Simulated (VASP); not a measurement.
# Zn3Ag4 in VASP: notebook

Aim: see how the results for Zn3Ag4 move with the level of theory and the settings. Levels: LDA, PBE. Tasks: relaxation of the atoms.

Everything below comes from runs of VASP 6.6.1. Logs are shortened: lines on timing, memory, paths and dates and some standing lists are left out, and cuts for length are marked.

**1. The structure**

The cell holds a slab with vacuum, 7 atoms: a = 2.872 Å, b = 2.872 Å, c = 28.253 Å, α = 90.00°, β = 90.00°, γ = 60.01°.

**2. Relaxation of the atoms, LDA**

The input, INCAR:

```
SYSTEM = Zn3Ag4
ALGO = Normal ; DIPOL = 0.5 0.5 0.500
EDIFF = 1E-6 ; EDIFFG = -0.02
ENCUT = 520 ; IBRION = 2
IDIPOL = 3 ; ISIF = 2
ISMEAR = -1 ; LASPH = .TRUE.
LCHARG = .FALSE. ; LDIPOL = .TRUE.
LREAL = .FALSE. ; LWAVE = .FALSE.
NELM = 80 ; NSW = 40
PREC = Accurate ; SIGMA = 0.05
```

The input, KPOINTS:

```
k-points
0
G
  8 8 1
  0 0 0
```

The input, POSCAR:

```
Zn3Ag4
1.0
    2.8722559075      0.0000000000      0.0000000000
    1.4357104461      2.4876875835      0.0000000000
    0.0000000000      0.0000000000     28.2526549104
Ag Zn
4 3
Selective dynamics
Direct
    0.3377031647      0.3377031647      0.2654617778  F F F
    0.3435403454      0.3435403454      0.4218205926  F F F
    0.3493775260      0.3493775260      0.5781794074  T T T
    0.3552147067      0.3552147067      0.7345382222  T T T
    0.6739752025      0.6739752025      0.3436408506  F F F
    0.6798123832      0.6798123832      0.4999996654  T T T
    0.6856495639      0.6856495639      0.6563584802  T T T
```

Potentials or basis: VASP PAW LDA potentials, release 64 (Ag, Zn).

Command:

```
$ cat potpaw_LDA.64/Ag/POTCAR potpaw_LDA.64/Zn/POTCAR > POTCAR
$ mpirun -np 1 vasp_std > vasp.out
```

OUTCAR:

```text
SYSTEM = Zn3Ag4
   EDIFF = 1E-6
   EDIFFG = -0.02
   ENCUT = 520
   IBRION = 2
   ISIF = 2
   ISMEAR = -1
   LASPH = .TRUE.
   LREAL = .FALSE.
   NELM = 80
   NSW = 40
   PREC = Accurate

 ion  position               nearest neighbor table
   1  0.338  0.338  0.265-   5 2.76   5 2.76   5 2.77
   2  0.344  0.344  0.422-   5 2.75   6 2.76   6 2.76   5 2.77   5 2.77   6 2.77
   3  0.349  0.349  0.578-   6 2.75   7 2.76   7 2.76   6 2.77   6 2.77   7 2.77
   4  0.355  0.355  0.735-   7 2.75   7 2.77   7 2.77
   5  0.674  0.674  0.344-   2 2.75   1 2.76   1 2.76   2 2.77   2 2.77   1 2.77
   6  0.680  0.680  0.500-   3 2.75   2 2.76   2 2.76   3 2.77   3 2.77   2 2.77
   7  0.686  0.686  0.656-   4 2.75   3 2.76   3 2.76   4 2.77   4 2.77   3 2.77

  LATTYP: Found a base centered orthorhombic cell.
 ALAT       =     2.8726733848
 B/A-ratio  =     1.7317151809
 C/A-ratio  =     9.8349694260

  Lattice vectors:

 A1 = (  -1.4357104461,  -2.4876875835,   0.0000000000)
 A2 = (   2.8722559075,   0.0000000000,   0.0000000000)
 A3 = (   0.0000000000,   0.0000000000,  28.2526549104)

Analysis of symmetry for initial positions (statically):
=====================================================================
 Subroutine PRICEL returns:
 Original cell was already a primitive cell.

 Routine SETGRP: Setting up the symmetry group for a
 base centered orthorhombic supercell.

 Subroutine GETGRP returns: Found  2 space group operations
 (whereof  2 operations were pure point group operations)
 out of a pool of  8 trial point group operations.

The static configuration has the point symmetry C_1h.

Analysis of symmetry for dynamics (positions and initial velocities):
=====================================================================
 Subroutine PRICEL returns:
 Original cell was already a primitive cell.

 Routine SETGRP: Setting up the symmetry group for a
 base centered orthorhombic supercell.

 Subroutine GETGRP returns: Found  2 space group operations
 (whereof  2 operations were pure point group operations)
 out of a pool of  8 trial point group operations.

The dynamic configuration has the point symmetry C_1h.

Analysis of constrained symmetry for selective dynamics:
=====================================================================
 Subroutine PRICEL returns:
 Original cell was already a primitive cell.

 Routine SETGRP: Setting up the symmetry group for a
 base centered orthorhombic supercell.

 Subroutine GETGRP returns: Found  2 space group operations
 (whereof  2 operations were pure point group operations)
 out of a pool of  8 trial point group operations.

The constrained configuration has the point symmetry C_1h.

 Subroutine INISYM returns: Found  2 space group operations
 (whereof  2 operations are pure point group operations),
 and found     1 'primitive' translations

----------------------------------------------------------------------------------------

                                     Primitive cell

  volume of cell :     201.8730

  direct lattice vectors                    reciprocal lattice vectors
     2.872255908  0.000000000  0.000000000     0.348158393 -0.200931437  0.000000000
     1.435710446  2.487687584  0.000000000     0.000000000  0.401979737  0.000000000
     0.000000000  0.000000000 28.252654910     0.000000000  0.000000000  0.035394904

  length of vectors
     2.872255908  2.872255907 28.252654910     0.401979737  0.401979737  0.035394904

  position of ions in fractional coordinates (direct lattice)
     0.337703165  0.337703165  0.265461778
     0.343540345  0.343540345  0.421820593
     0.349377526  0.349377526  0.578179407
     0.355214707  0.355214707  0.734538222
     0.673975203  0.673975203  0.343640851
     0.679812383  0.679812383  0.499999665
     0.685649564  0.685649564  0.656358480

  ion indices of the primitive-cell ions
   primitive index   ion index
[... 67 lines left out ...]
   ISTART =      0    job   : 0-new  1-cont  2-samecut
   ICHARG =      2    charge: 1-file 2-atom 10-const
   ISPIN  =      1    spin polarized calculation?
   LNONCOLLINEAR =      F non collinear calculations
   LSORBIT =      F    spin-orbit coupling
   LASPH  =      T    aspherical Exc in radial PAW
   ENCUT  =  520.0 eV  38.22 Ry    6.18 a.u.   5.34  5.34 52.53*2*pi/ulx,y,z
   NELM   =     80;   NELMIN=  2; NELMDL= -5     # of ELM steps
   EDIFF  = 0.1E-05   stopping-criterion for ELM
   LREAL  =      F    real-space projection
   EDIFFG = -.2E-01   stopping-criterion for IOM
   NSW    =     40    number of steps for IOM
   IBRION =      2    ionic relax: 0-MD 1-quasi-New 2-CG
   NFREE  =      1    steps in history (QN), initial steepest desc. (CG)
   ISIF   =      2    stress and relaxation
   ISYM   =      2    0-nonsym 1-usesym 2-fastsym
   POTIM  = 0.5000    time-step for ionic-motion
   TEBEG  =    0.0;   TEEND  =   0.0 temperature during run
   PSTRESS=    0.0 pullay stress
   NELECT =      80.0000    total number of electrons
   NUPDOWN=      -1.0000    fix difference up-down
   EMIN   =  10.00;   EMAX   =-10.00  energy-range for DOS
   EFERMI =   0.00;   METHOD = LEGACY
   ISMEAR =    -1;   SIGMA  =   0.05  broadening in eV -4-tet -1-fermi 0-gaus
   EFERMI_NEDOS =   21; number of points for ismear=-14 and -15
   IALGO  =     38    algorithm
   IMIX   =      4    mixing-type and parameters
     AMIX     =   0.40;   BMIX     =  1.00
     AMIX_MAG =   1.60;   BMIX_MAG =  1.00
  volume/ion in A,a.u.               =      28.84       194.62
  Fermi-wavevector in a.u.,A,eV,Ry     =   1.202482  2.272362 19.673535  1.445964
  Thomas-Fermi vector in A             =   2.338263
   LORBIT       =      0    0 simple, 1 ext, 2 COOP (PROOUT), +10 PAW based schemes
   GGA     = CA    functional components
   LHFCALC =     F    Hartree Fock is set to
   AEXX    =    0.0000 exact exchange contribution
   IVDW    =     0    specifies the selected vdW correction
   LEPSILON=     F    determine dielectric tensor
   LRPA    =     F    only Hartree local field effects (RPA)
 conjugate gradient relaxation of ions
 non-spin polarized calculation
  energy-cutoff  :      520.00
  volume of cell :      201.87
 maximum number of plane-waves:      5505
 NGX is ok and might be reduce to    24
   NGX = 11   NGY = 11   NGZ =105

--------------------------------------- Ionic step        1  -------------------------------------------

 number of electron      79.9999999 magnetization

 Free energy of the ion-electron system (eV)
  ---------------------------------------------------
  ext. energy  EPLUGINS =         0.00000000
  ---------------------------------------------------
  free energy    TOTEN  =       -19.64754015 eV

  energy without entropy =      -19.59248756  energy(sigma->0) =      -19.62001386

------------------------ aborting loop because EDIFF is reached ----------------------------------------

  FORCE on cell =-STRESS in cart. coord.  units (eV):
  Direction    XX          YY          ZZ          XY          YZ          ZX
  --------------------------------------------------------------------------------------
  -------------------------------------------------------------------------------------
  Total       -5.1858185     -5.1778479     -4.8395604     -0.0069054     -0.0466205     -0.0807333
  in kB      -41.1575634    -41.0943046    -38.4094654     -0.0548050     -0.3700063     -0.6407451
  external PRESSURE =     -40.2204445 kB  Pullay stress =       0.0000000 kB
[... 104 lines left out ...]
  FREE ENERGIE OF THE ION-ELECTRON SYSTEM (eV)
  ---------------------------------------------------
  free  energy   TOTEN  =       -19.6684583590 eV

  energy  without entropy=      -19.6150564580  energy(sigma->0) =      -19.64175741

 dipolmoment           0.000000      0.000000      0.019882 electrons x Angstroem

[... ionic steps 4 to 15 ...]

--------------------------------------- Ionic step       16  -------------------------------------------

 number of electron      79.9999985 magnetization

------------------------ aborting loop because EDIFF is reached ----------------------------------------
[... 38 lines left out ...]
 number of electron      79.9999985 magnetization

------------------------ aborting loop because EDIFF is reached ----------------------------------------

 vacuum level on the upper side and lower side of the slab       (xc-potential included)        -0.085         0.043

  FORCE on cell =-STRESS in cart. coord.  units (eV):
  Direction    XX          YY          ZZ          XY          YZ          ZX
  --------------------------------------------------------------------------------------
  -------------------------------------------------------------------------------------
  Total       -2.8889654     -2.8733089     -1.6931551     -0.0135642     -0.0470396     -0.0814591
  in kB      -22.9284497    -22.8041911    -13.4378284     -0.1076529     -0.3733324     -0.6465055
  external PRESSURE =     -19.7234897 kB  Pullay stress =       0.0000000 kB
[... 28 lines left out ...]
--------------------------------------- Ionic step       18  -------------------------------------------

 number of electron      79.9999987 magnetization

 dipolmoment           0.000000      0.000000     -0.005786 electrons x Angstroem

 Free energy of the ion-electron system (eV)
  ---------------------------------------------------
  ext. energy  EPLUGINS =         0.00000000
  ---------------------------------------------------
  free energy    TOTEN  =       -19.75050390 eV

  energy without entropy =      -19.71325486  energy(sigma->0) =      -19.73187938

 E-fermi :   1.5232     XC(G=0):  -7.3764

 val. band max:        1.5000379298   @ k =  -0.3750   0.3750   0.0000
 cond. band min:       1.5408912333   @ k =  -0.3750   0.2500   0.0000
 fundamental gap:      0.0408533035
 Fermi energy:         1.5231831788

 k-point     1 :       0.0000    0.0000    0.0000
  band No.  band energies     occupation
      1      -8.2002      2.00000
      2      -7.6934      2.00000
      3      -7.1515      2.00000
      4      -6.6564      2.00000
      5      -6.5319      2.00000
      6      -6.2315      2.00000
[... 1060 lines left out ...]
     47       5.9332      0.00000
     48       6.8117      0.00000

------------------------ aborting loop because EDIFF is reached ----------------------------------------

 vacuum level on the upper side and lower side of the slab       (xc-potential included)        -0.151        -0.020

  FORCE on cell =-STRESS in cart. coord.  units (eV):
  Direction    XX          YY          ZZ          XY          YZ          ZX
  --------------------------------------------------------------------------------------
  -------------------------------------------------------------------------------------
  Total       -2.9266809     -2.9111984     -1.7570041     -0.0134134     -0.0476382     -0.0824958
  in kB      -23.2277807    -23.1049031    -13.9445697     -0.1064564     -0.3780837     -0.6547328
  external PRESSURE =     -20.0924178 kB  Pullay stress =       0.0000000 kB
[... 22 lines left out ...]
  FREE ENERGIE OF THE ION-ELECTRON SYSTEM (eV)
  ---------------------------------------------------
  free  energy   TOTEN  =       -19.7505039019 eV

  energy  without entropy=      -19.7132548555  energy(sigma->0) =      -19.73187938

 reached required accuracy - stopping structural energy minimisation

 vacuum level on the upper side and lower side of the slab         6.049         6.181
```

It took 37 min on 1 thread of AMD EPYC 9R45 (Zen 5), shared host; peak memory 0.36 GiB.

Results:

```yaml
Free_energy: -19.7505 eV
Energy_gained_by_relaxing: 14.7 meV/atom
Ionic_steps: 18
Band_gap_on_the_k_mesh: none (metal or under the smearing width)
```

The path:
| step | energy change (eV) | largest force (eV/Å) | pressure (GPa) |
| --- | --- | --- | --- |
| 1 | 0.0000 | 0.3809 | -4.02 |
| 2 | -0.0067 | 0.3843 | -3.95 |
| 3 | -0.0209 | 0.3963 | -3.75 |
| 4 | -0.0141 | 0.7168 | -3.23 |
| 5 | -0.0246 | 0.4049 | -3.61 |
| 6 | -0.0322 | 0.4092 | -3.53 |
| 7 | -0.0490 | 0.4222 | -3.27 |
| 8 | -0.0455 | 0.6338 | -2.60 |
| 9 | -0.0544 | 0.4311 | -3.03 |
| 10 | -0.0650 | 0.4311 | -2.89 |
| 11 | -0.0799 | 0.4337 | -2.47 |
| 12 | -0.0890 | 0.4335 | -2.36 |
| 13 | -0.1025 | 0.4328 | -1.95 |
| 14 | -0.1025 | 0.4324 | -1.92 |
| 15 | -0.1025 | 0.4325 | -1.93 |
| 16 | -0.1028 | 0.4328 | -1.97 |
| 17 | -0.1029 | 0.4329 | -1.97 |
| 18 | -0.1030 | 0.4332 | -2.01 |

Final structure:
```
CELL_PARAMETERS angstrom
2.87226 0.00000 0.00000
1.43571 2.48769 0.00000
0.00000 0.00000 28.25265
ATOMIC_POSITIONS crystal
Ag 0.33770 0.33770 0.26546
Ag 0.34354 0.34354 0.42182
Ag 0.34991 0.34991 0.57016
Ag 0.35078 0.35078 0.71693
Zn 0.67397 0.67398 0.34364
Zn 0.68042 0.68042 0.49581
Zn 0.68416 0.68416 0.64408
```

**3. Relaxation of the atoms, PBE**

The input, INCAR:

```
SYSTEM = Zn3Ag4
ALGO = Normal ; DIPOL = 0.5 0.5 0.500
EDIFF = 1E-6 ; EDIFFG = -0.02
ENCUT = 520 ; GGA = PE
IBRION = 2 ; IDIPOL = 3
ISIF = 2 ; ISMEAR = -1
LASPH = .TRUE. ; LCHARG = .FALSE.
LDIPOL = .TRUE. ; LREAL = .FALSE.
LWAVE = .FALSE. ; NELM = 80
NSW = 40 ; PREC = Accurate
SIGMA = 0.05
```

KPOINTS is that of step 2.

POSCAR is that of step 2.

Potentials or basis: VASP PAW PBE potentials, release 64 (Ag, Zn).

Command:

```
$ cat potpaw_PBE.64/Ag/POTCAR potpaw_PBE.64/Zn/POTCAR > POTCAR
$ mpirun -np 1 vasp_std > vasp.out
```

Run time: 34 min. Hardware: 1 thread of AMD EPYC 9R45 (Zen 5), shared host; peak memory 0.42 GiB.

Results (log left out):

* Free energy: -13.5083 eV
* Energy gained by relaxing: 2.1 meV/atom
* Ionic steps: 16
* Band gap on the k mesh: none (metal or under the smearing width)

Step by step:
| step | energy change (eV) | largest force (eV/Å) | pressure (GPa) |
| --- | --- | --- | --- |
| 1 | 0.0000 | 0.1134 | 1.51 |
| 2 | -0.0007 | 0.1148 | 1.49 |
| 3 | -0.0023 | 0.1184 | 1.43 |
| 4 | -0.0045 | 0.1259 | 1.33 |
| 5 | -0.0045 | 0.1415 | 1.14 |
| 6 | -0.0052 | 0.1335 | 1.24 |
| 7 | -0.0062 | 0.1346 | 1.19 |
| 8 | -0.0081 | 0.1383 | 1.10 |
| 9 | -0.0070 | 0.2494 | 0.93 |
| 10 | -0.0085 | 0.1424 | 1.04 |
| 11 | -0.0099 | 0.1426 | 0.99 |
| 12 | -0.0125 | 0.1473 | 0.87 |
| 13 | -0.0120 | 0.1814 | 0.67 |
| 14 | -0.0132 | 0.1514 | 0.79 |
| 15 | -0.0145 | 0.1576 | 0.71 |
| 16 | -0.0146 | 0.1710 | 0.68 |

Final structure:
```
CELL_PARAMETERS angstrom
2.87226 0.00000 0.00000
1.43571 2.48769 0.00000
0.00000 0.00000 28.25265
ATOMIC_POSITIONS crystal
Ag 0.33770 0.33770 0.26546
Ag 0.34354 0.34354 0.42182
Ag 0.34945 0.34945 0.58166
Ag 0.35048 0.35047 0.74302
Zn 0.67397 0.67398 0.34364
Zn 0.67992 0.67992 0.50178
Zn 0.68413 0.68413 0.66233
```

Levels at points of the mesh, in eV from the Fermi level:
| k point | band 37 | band 38 | band 39 | band 40 | band 41 | band 42 | band 43 | band 44 | band 45 | band 46 |
| --- | --- | --- | --- | --- | --- | --- | --- | --- | --- | --- |
| (0.00, 0.00, 0.00) | -3.81 | -3.81 | -3.73 | -3.73 | -3.13 | -1.24 | -0.70 | 2.76 | 3.99 | 4.20 |
| (0.50, 0.00, 0.00) | -1.62 | -1.45 | -0.96 | -0.68 | -0.46 | 0.11 | 1.94 | 3.24 | 3.41 | 3.67 |
| (0.50, 0.50, 0.00) | -1.62 | -1.45 | -0.96 | -0.68 | -0.45 | 0.11 | 1.95 | 3.22 | 3.43 | 3.66 |
